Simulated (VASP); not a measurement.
# NaMoO2 (R-3m) in VASP: single point with PBEsol

Aim: the single point of NaMoO2 with PBEsol.

Everything below comes from runs of VASP 6.6.1. Logs are shortened: lines on timing, memory, paths and dates and some standing lists are left out, and cuts for length are marked.

### 1 The cell of the first run

Symmetry: R-3m, No. 166, trigonal system. The conventional cell has a = 3.234 Å, b = 3.234 Å, c = 15.658 Å, α = 90.00°, β = 90.00°, γ = 120.00°. Na (site symmetry -3m) has 6 O at 2.42 Å and 6 Mo at 3.21 Å and 6 Na at 3.23 Å within 3.3 Å. Mo (site symmetry -3m) has 6 O at 2.15 Å within 2.8 Å. Within 2.9 Å of O (site symmetry 3m) lie 3 Mo at 2.15 Å and 3 Na at 2.42 Å and 3 O at 2.84 Å.

### 2 Single point, PBEsol, collinear spin

The input, INCAR:

```
PREC = Accurate ; ENCUT = 520
EDIFF = 1E-7 ; ISMEAR = -1
SIGMA = 0.05 ; LREAL = F
LASPH = T ; NELM = 150
ALGO = Normal ; ISIF = 2
LWAVE = F ; LCHARG = F
ISPIN = 2 ; MAGMOM = 0 0.9 0 0
LORBIT = 11 ; NUPDOWN = 0.9
LMAXMIX = 4 ; GGA = PS
NBANDS = 28
```

The input, KPOINTS:

```
Automatic mesh
0
Gamma
  9 9 9
```

The input, POSCAR:

```
NaMoO2
1.0
    1.6167753980      0.9334457113      5.2193168099
   -1.6167753980      0.9334457113      5.2193168099
    0.0000000000     -1.8668914225      5.2193168099
Na Mo O
1 1 2
Direct
    0.5000000000      0.5000000000      0.5000000000
    0.0000000000      0.0000000000      0.0000000000
    0.2651039500      0.2651039500      0.2651039500
    0.7348960500      0.7348960500      0.7348960500
```

Potentials or basis: VASP PAW PBE potentials, release 64 (Na_pv, Mo_sv, O).

Run with:

```console
$ cat potpaw_PBE.64/Na_pv/POTCAR potpaw_PBE.64/Mo_sv/POTCAR potpaw_PBE.64/O/POTCAR > POTCAR
$ mpirun -np 1 vasp_std > vasp.out
```

OUTCAR:

```text
PREC = Accurate
   ENCUT = 520
   EDIFF = 1E-7
   ISMEAR = -1
   LREAL = F
   LASPH = T
   NELM = 150
   ISIF = 2
   ISPIN = 2
   LORBIT = 11
   NUPDOWN = 0.9
   GGA = PS

 ion  position               nearest neighbor table
   1  0.500  0.500  0.500-
   2  0.000  0.000  0.000-   4 2.15   4 2.15   3 2.15   3 2.15   4 2.15   3 2.15
   3  0.265  0.265  0.265-   2 2.15   2 2.15   2 2.15
   4  0.735  0.735  0.735-   2 2.15   2 2.15   2 2.15

  LATTYP: Found a trigonal (rhomboedric) cell.
 ALAT       =     5.5431535741
 COS(alpha) =     0.8298564234

  Lattice vectors:

 A1 = (   1.6167753980,   0.9334457113,   5.2193168099)
 A2 = (  -1.6167753980,   0.9334457113,   5.2193168099)
 A3 = (   0.0000000000,  -1.8668914225,   5.2193168099)

Analysis of symmetry for initial positions (statically):
=====================================================================
 Subroutine PRICEL returns:
 Original cell was already a primitive cell.

 Routine SETGRP: Setting up the symmetry group for a
 trigonal (rhombohedral) supercell.

 Subroutine GETGRP returns: Found 12 space group operations
 (whereof 12 operations were pure point group operations)
 out of a pool of 12 trial point group operations.

The static configuration has the point symmetry D_3d.

Analysis of symmetry for dynamics (positions and initial velocities):
=====================================================================
 Subroutine PRICEL returns:
 Original cell was already a primitive cell.

 Routine SETGRP: Setting up the symmetry group for a
 trigonal (rhombohedral) supercell.

 Subroutine GETGRP returns: Found 12 space group operations
 (whereof 12 operations were pure point group operations)
 out of a pool of 12 trial point group operations.

The dynamic configuration has the point symmetry D_3d.

Analysis of structural, dynamic, and magnetic symmetry:
=====================================================================
 Subroutine PRICEL returns:
 Original cell was already a primitive cell.

 Routine SETGRP: Setting up the symmetry group for a
 trigonal (rhombohedral) supercell.

 Subroutine GETGRP returns: Found 12 space group operations
 (whereof 12 operations were pure point group operations)
 out of a pool of 12 trial point group operations.

The overall configuration has the point symmetry D_3d.

 Subroutine INISYM returns: Found 12 space group operations
 (whereof 12 operations are pure point group operations),
 and found     1 'primitive' translations

----------------------------------------------------------------------------------------

                                     Primitive cell

  volume of cell :      47.2611

  direct lattice vectors                    reciprocal lattice vectors
     1.616775398  0.933445711  5.219316810     0.309257551  0.178549930  0.063865319
    -1.616775398  0.933445711  5.219316810    -0.309257551  0.178549930  0.063865319
     0.000000000 -1.866891422  5.219316810     0.000000000 -0.357099861  0.063865319

  length of vectors
     5.543153574  5.543153574  5.543153574     0.362765888  0.362765888  0.362765888

  position of ions in fractional coordinates (direct lattice)
     0.500000000  0.500000000  0.500000000
     0.000000000  0.000000000  0.000000000
     0.265103950  0.265103950  0.265103950
     0.734896050  0.734896050  0.734896050

  ion indices of the primitive-cell ions
   primitive index   ion index
                 1           1
                 2           2
                 3           3
                 4           4

----------------------------------------------------------------------------------------

 KPOINTS: Automatic mesh

Automatic generation of k-mesh.
 Grid dimensions read from file:
 generate k-points for:    9    9    9

 Generating k-lattice:

  Cartesian coordinates                     Fractional coordinates (reciprocal lattice)
     0.034361950  0.019838881  0.007096147     0.111111111  0.000000000  0.000000000
    -0.034361950  0.019838881  0.007096147     0.000000000  0.111111111  0.000000000
     0.000000000 -0.039677762  0.007096147     0.000000000  0.000000000  0.111111111

  Length of vectors
     0.040307321  0.040307321  0.040307321

  Shift w.r.t. Gamma in fractional coordinates (k-lattice)
     0.000000000  0.000000000  0.000000000

 Subroutine IBZKPT returns following result:
 ===========================================

 Found     85 irreducible k-points:

 Following reciprocal coordinates:
            Coordinates               Weight
  0.000000  0.000000  0.000000      1.000000
  0.111111  0.000000 -0.000000      6.000000
  0.222222 -0.000000  0.000000      6.000000
  0.333333  0.000000 -0.000000      6.000000
  0.444444 -0.000000  0.000000      6.000000
  0.111111  0.111111 -0.000000      6.000000
[... 16 lines left out ...]
 -0.333333  0.333333  0.000000      6.000000
  0.444444  0.444444  0.000000      6.000000
 [... further k-points ...]
   k-points           NKPTS =     85   k-points in BZ     NKDIM =     85   number of bands    NBANDS=     28
   number of dos      NEDOS =    301   number of ions     NIONS =      4
   total plane-waves  NPLWV =  74088
   dimension x,y,z NGX =    42 NGY =   42 NGZ =   42
   dimension x,y,z NGXF=    84 NGYF=   84 NGZF=   84
   ions per type =               1   1   2
   NGX,Y,Z   is equivalent  to a cutoff of  12.60, 12.60, 12.60 a.u.
   NGXF,Y,Z  is equivalent  to a cutoff of  25.19, 25.19, 25.19 a.u.
 SYSTEM =  unknown system
   PREC   = accura    normal or accurate (medium, high low for compatibility)
   ISTART =      0    job   : 0-new  1-cont  2-samecut
   ICHARG =      2    charge: 1-file 2-atom 10-const
   ISPIN  =      2    spin polarized calculation?
   LNONCOLLINEAR =      F non collinear calculations
   LSORBIT =      F    spin-orbit coupling
   LASPH  =      T    aspherical Exc in radial PAW
   ENCUT  =  520.0 eV  38.22 Ry    6.18 a.u.  10.31 10.31 10.31*2*pi/ulx,y,z
   NELM   =    150;   NELMIN=  2; NELMDL= -5     # of ELM steps
   EDIFF  = 0.1E-06   stopping-criterion for ELM
   LREAL  =      F    real-space projection
   EDIFFG = 0.1E-05   stopping-criterion for IOM
   NSW    =      0    number of steps for IOM
   IBRION =     -1    ionic relax: 0-MD 1-quasi-New 2-CG
   NFREE  =      0    steps in history (QN), initial steepest desc. (CG)
   ISIF   =      2    stress and relaxation
   ISYM   =      2    0-nonsym 1-usesym 2-fastsym
   POTIM  = 0.5000    time-step for ionic-motion
   TEBEG  =    0.0;   TEEND  =   0.0 temperature during run
   PSTRESS=    0.0 pullay stress
   NELECT =      33.0000    total number of electrons
   NUPDOWN=       0.9000    fix difference up-down
   EMIN   =  10.00;   EMAX   =-10.00  energy-range for DOS
   EFERMI =   0.00;   METHOD = LEGACY
   ISMEAR =    -1;   SIGMA  =   0.05  broadening in eV -4-tet -1-fermi 0-gaus
   EFERMI_NEDOS =   21; number of points for ismear=-14 and -15
   IALGO  =     38    algorithm
   IMIX   =      4    mixing-type and parameters
     AMIX     =   0.40;   BMIX     =  1.00
     AMIX_MAG =   1.60;   BMIX_MAG =  1.00
  volume/ion in A,a.u.               =      11.82        79.73
  Fermi-wavevector in a.u.,A,eV,Ry     =   1.452373  2.744588 28.699969  2.109388
  Thomas-Fermi vector in A             =   2.569763
   LORBIT       =     11    0 simple, 1 ext, 2 COOP (PROOUT), +10 PAW based schemes
   GGA     = PS    functional components
   LHFCALC =     F    Hartree Fock is set to
   AEXX    =    0.0000 exact exchange contribution
   IVDW    =     0    specifies the selected vdW correction
   LEPSILON=     F    determine dielectric tensor
   LRPA    =     F    only Hartree local field effects (RPA)
 spin polarized calculation
  energy-cutoff  :      520.00
  volume of cell :       47.26
 maximum number of plane-waves:      1290
 NGX is ok and might be reduce to    42
   NGX = 21   NGY = 21   NGZ = 21

 number of electron      32.9999997 magnetization       0.9000000

 Free energy of the ion-electron system (eV)
  ---------------------------------------------------
  ext. energy  EPLUGINS =         0.00000000
  ---------------------------------------------------
  free energy    TOTEN  =       -29.30036644 eV

  energy without entropy =      -29.26901362  energy(sigma->0) =      -29.28469003

 E-fermi :   7.0612     XC(G=0): -11.3377

 val. band max:        7.2062092362   @ k =  -0.2222   0.4444   0.1111
 cond. band min:       7.0723489266   @ k =  -0.2222   0.2222   0.0000
 fundamental gap:     -0.1338603096
 Fermi energy:         7.2295718863

 spin component 1

 k-point     1 :       0.0000    0.0000    0.0000
  band No.  band energies     occupation
      1     -55.0238      1.00000
      2     -29.1299      1.00000
      3     -29.1299      1.00000
      4     -29.0009      1.00000
      5     -17.0217      1.00000
      6     -16.9085      1.00000
[... 20 lines left out ...]
     27      22.3113      0.00000
     28      22.3113      0.00000

 k-point     2 :       0.1111    0.0000   -0.0000
  band No.  band energies     occupation
      1     -55.0198      1.00000
      2     -29.1759      1.00000
      3     -29.1393      1.00000
      4     -28.9911      1.00000
      5     -17.0159      1.00000
      6     -16.9283      1.00000
[... 20 lines left out ...]
     27      22.1444      0.00000
     28      22.4007      0.00000

 k-point     3 :       0.2222   -0.0000    0.0000
  band No.  band energies     occupation
      1     -55.0099      1.00000
      2     -29.2908      1.00000
      3     -29.1630      1.00000
      4     -28.9663      1.00000
      5     -17.0010      1.00000
      6     -16.9761      1.00000
[... 616 lines left out ...]
      3     -29.3908      1.00000
      4     -28.9069      1.00000
      5     -17.0139      1.00000
      6     -17.0130      1.00000
[... 20 lines left out ...]
     27      20.4168      0.00000
     28      21.9333      0.00000

 k-point    24 :       0.4444    0.4444    0.0000
  band No.  band energies     occupation
      1     -54.9911      1.00000
      2     -29.5005      1.00000
      3     -29.2073      1.00000
      4     -28.9195      1.00000
      5     -17.0604      1.00000
      6     -16.9646      1.00000
[... 20 lines left out ...]
     27      21.6247      0.00000
     28      21.8650      0.00000

 [... further k-points ...]

 spin component 2

 k-point     1 :       0.0000    0.0000    0.0000
  band No.  band energies     occupation
      1     -54.5283      1.00000
      2     -28.6195      1.00000
      3     -28.5163      1.00000
      4     -28.5163      1.00000
      5     -17.0218      1.00000
      6     -16.9085      1.00000
[... 20 lines left out ...]
     27      22.3825      0.00000
     28      22.3825      0.00000

 k-point     2 :       0.1111    0.0000   -0.0000
  band No.  band energies     occupation
      1     -54.5244      1.00000
      2     -28.6097      1.00000
      3     -28.5634      1.00000
      4     -28.5258      1.00000
      5     -17.0160      1.00000
      6     -16.9282      1.00000
[... 20 lines left out ...]
     27      22.2345      0.00000
     28      22.5179      0.00000

 k-point     3 :       0.2222   -0.0000    0.0000
  band No.  band energies     occupation
      1     -54.5144      1.00000
      2     -28.6819      1.00000
      3     -28.5837      1.00000
      4     -28.5499      1.00000
      5     -17.0013      1.00000
      6     -16.9757      1.00000
[... 616 lines left out ...]
      3     -28.7833      1.00000
      4     -28.5235      1.00000
      5     -17.0133      1.00000
      6     -17.0125      1.00000
[... 20 lines left out ...]
     27      20.5264      0.00000
     28      22.0838      0.00000

 k-point    24 :       0.4444    0.4444    0.0000
  band No.  band energies     occupation
      1     -54.4957      1.00000
      2     -28.8966      1.00000
      3     -28.5948      1.00000
      4     -28.5360      1.00000
      5     -17.0595      1.00000
      6     -16.9655      1.00000
[... 20 lines left out ...]
     27      21.7760      0.00000
     28      22.0148      0.00000

 [... further k-points ...]

------------------------ aborting loop because EDIFF is reached ----------------------------------------

  FORCE on cell =-STRESS in cart. coord.  units (eV):
  Direction    XX          YY          ZZ          XY          YZ          ZX
  --------------------------------------------------------------------------------------
  -------------------------------------------------------------------------------------
  Total       -5.0851569     -5.0851569      0.7568234      0.0000000      0.0000000      0.0000000
  in kB     -172.3896831   -172.3896831     25.6567407      0.0000000      0.0000000      0.0000000
  external PRESSURE =    -106.3742085 kB  Pullay stress =       0.0000000 kB

 VOLUME and BASIS-vectors are now :
 -----------------------------------------------------------------------------
  energy-cutoff  :      520.00
  volume of cell :       47.26
      direct lattice vectors                 reciprocal lattice vectors
     1.616775398  0.933445711  5.219316810     0.309257551  0.178549930  0.063865319
    -1.616775398  0.933445711  5.219316810    -0.309257551  0.178549930  0.063865319
     0.000000000 -1.866891422  5.219316810     0.000000000 -0.357099861  0.063865319

 POSITION                                       TOTAL-FORCE (eV/Angst)
 -----------------------------------------------------------------------------------
      0.00000      0.00000      7.82898         0.000000      0.000000     -0.000000
      0.00000      0.00000      0.00000        -0.000000      0.000000     -0.000000
      0.00000      0.00000      4.15098        -0.000000     -0.000000     -0.284039
      0.00000      0.00000     11.50697        -0.000000      0.000000      0.284039
 -----------------------------------------------------------------------------------
    total drift:                               -0.000000     -0.000000     -0.000000

  FREE ENERGIE OF THE ION-ELECTRON SYSTEM (eV)
  ---------------------------------------------------
  free  energy   TOTEN  =       -29.3003664387 eV

  energy  without entropy=      -29.2690136244  energy(sigma->0) =      -29.28469003

 total charge

# of ion       s       p       d       tot
------------------------------------------
    1        0.054   5.998   0.000   6.053
    2        2.248   6.159   3.793  12.200
    3        1.548   3.423   0.000   4.971
    4        1.548   3.423   0.000   4.971
--------------------------------------------------
tot          5.398  19.003   3.793  28.195

 magnetization (x)

# of ion       s       p       d       tot
------------------------------------------
    1       -0.000  -0.000   0.000  -0.000
    2        0.007   0.006   0.729   0.741
    3        0.000   0.040   0.000   0.040
    4        0.000   0.040   0.000   0.040
--------------------------------------------------
tot          0.007   0.085   0.729   0.820
```

Wall time 11 min (1 thread of AMD EPYC 7R13 (Zen 3), shared host); peak memory 0.4 GiB.

What came out:

```yaml
Free_energy: -29.3004 eV
Pressure: -10.6 GPa
Largest_force: 0.284 eV/Å
Net_moment: 0.90 μB per cell
Site_moments: Na -0.00; Mo +0.74; O +0.04 μB
Valence_electrons_inside_the_program's_atomic_spheres: Na 6.05; Mo 12.20; O 4.97
```

Forces in eV/Å, atoms in the order of the input:
```
Na   0.000  0.000  0.000
Mo   0.000  0.000  0.000
O    0.000  0.000 -0.284
O    0.000  0.000  0.284
```

Caveat: the cell stands under tension; the PAW data sets were made with another functional, which shifts forces and pressure a little; the total moment is fixed, so each spin has its own Fermi level.
